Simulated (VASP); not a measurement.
## ZnCdO2: equation of state with PBE

ZnCdO2:

```
Cd Zn O
1.0
     3.44643    0.00000    0.00000
    -1.72322    2.98470    0.00000
     0.00000    0.00000    5.70527
Cd Zn O
1 1 2
Direct
  0.66667 0.33333 0.49044
  0.00000 0.00000 0.99694
  0.00000 0.00000 0.65063
  0.66667 0.33333 0.09799
```

The cell comes from a database or a generator and needn't be the stable form of this composition.

| Property | Result |
| --- | --- |
| Program | VASP 6.6.1 |
| Task | equation of state |
| Functional | PBE |
| Potentials or basis | VASP PAW PBE potentials, release 64 (Cd, Zn, O) |
| Cutoff | 520 eV |
| k mesh | 9 × 9 × 5 |
| Occupations | fermi-dirac, width 0.05 eV |
| Spin | no spin polarisation |
| Further INCAR settings | ALGO = Normal; EDIFF = 1e-07; NBANDS = 26 |

* Equilibrium volume: 14.65 Å³/atom
* Bulk modulus at fixed shape and positions: 108 GPa
* Pressure derivative of the bulk modulus: 4.6

Energy against volume, from the lowest point:
```csv
volume (Å³/atom),energy (meV/atom)
13.792,18.95
14.085,7.86
14.378,1.72
14.672,0.00
14.965,2.22
15.259,7.95
15.552,16.86
```

All runs of the series together: 12 min on 1 thread of AMD EPYC 7R13 Processor (Zen 3) (shared host).

Caveat: the cell was scaled at fixed shape and fractional positions, which overstates the stiffness of a crystal with free parameters, most of all of layers and chains.
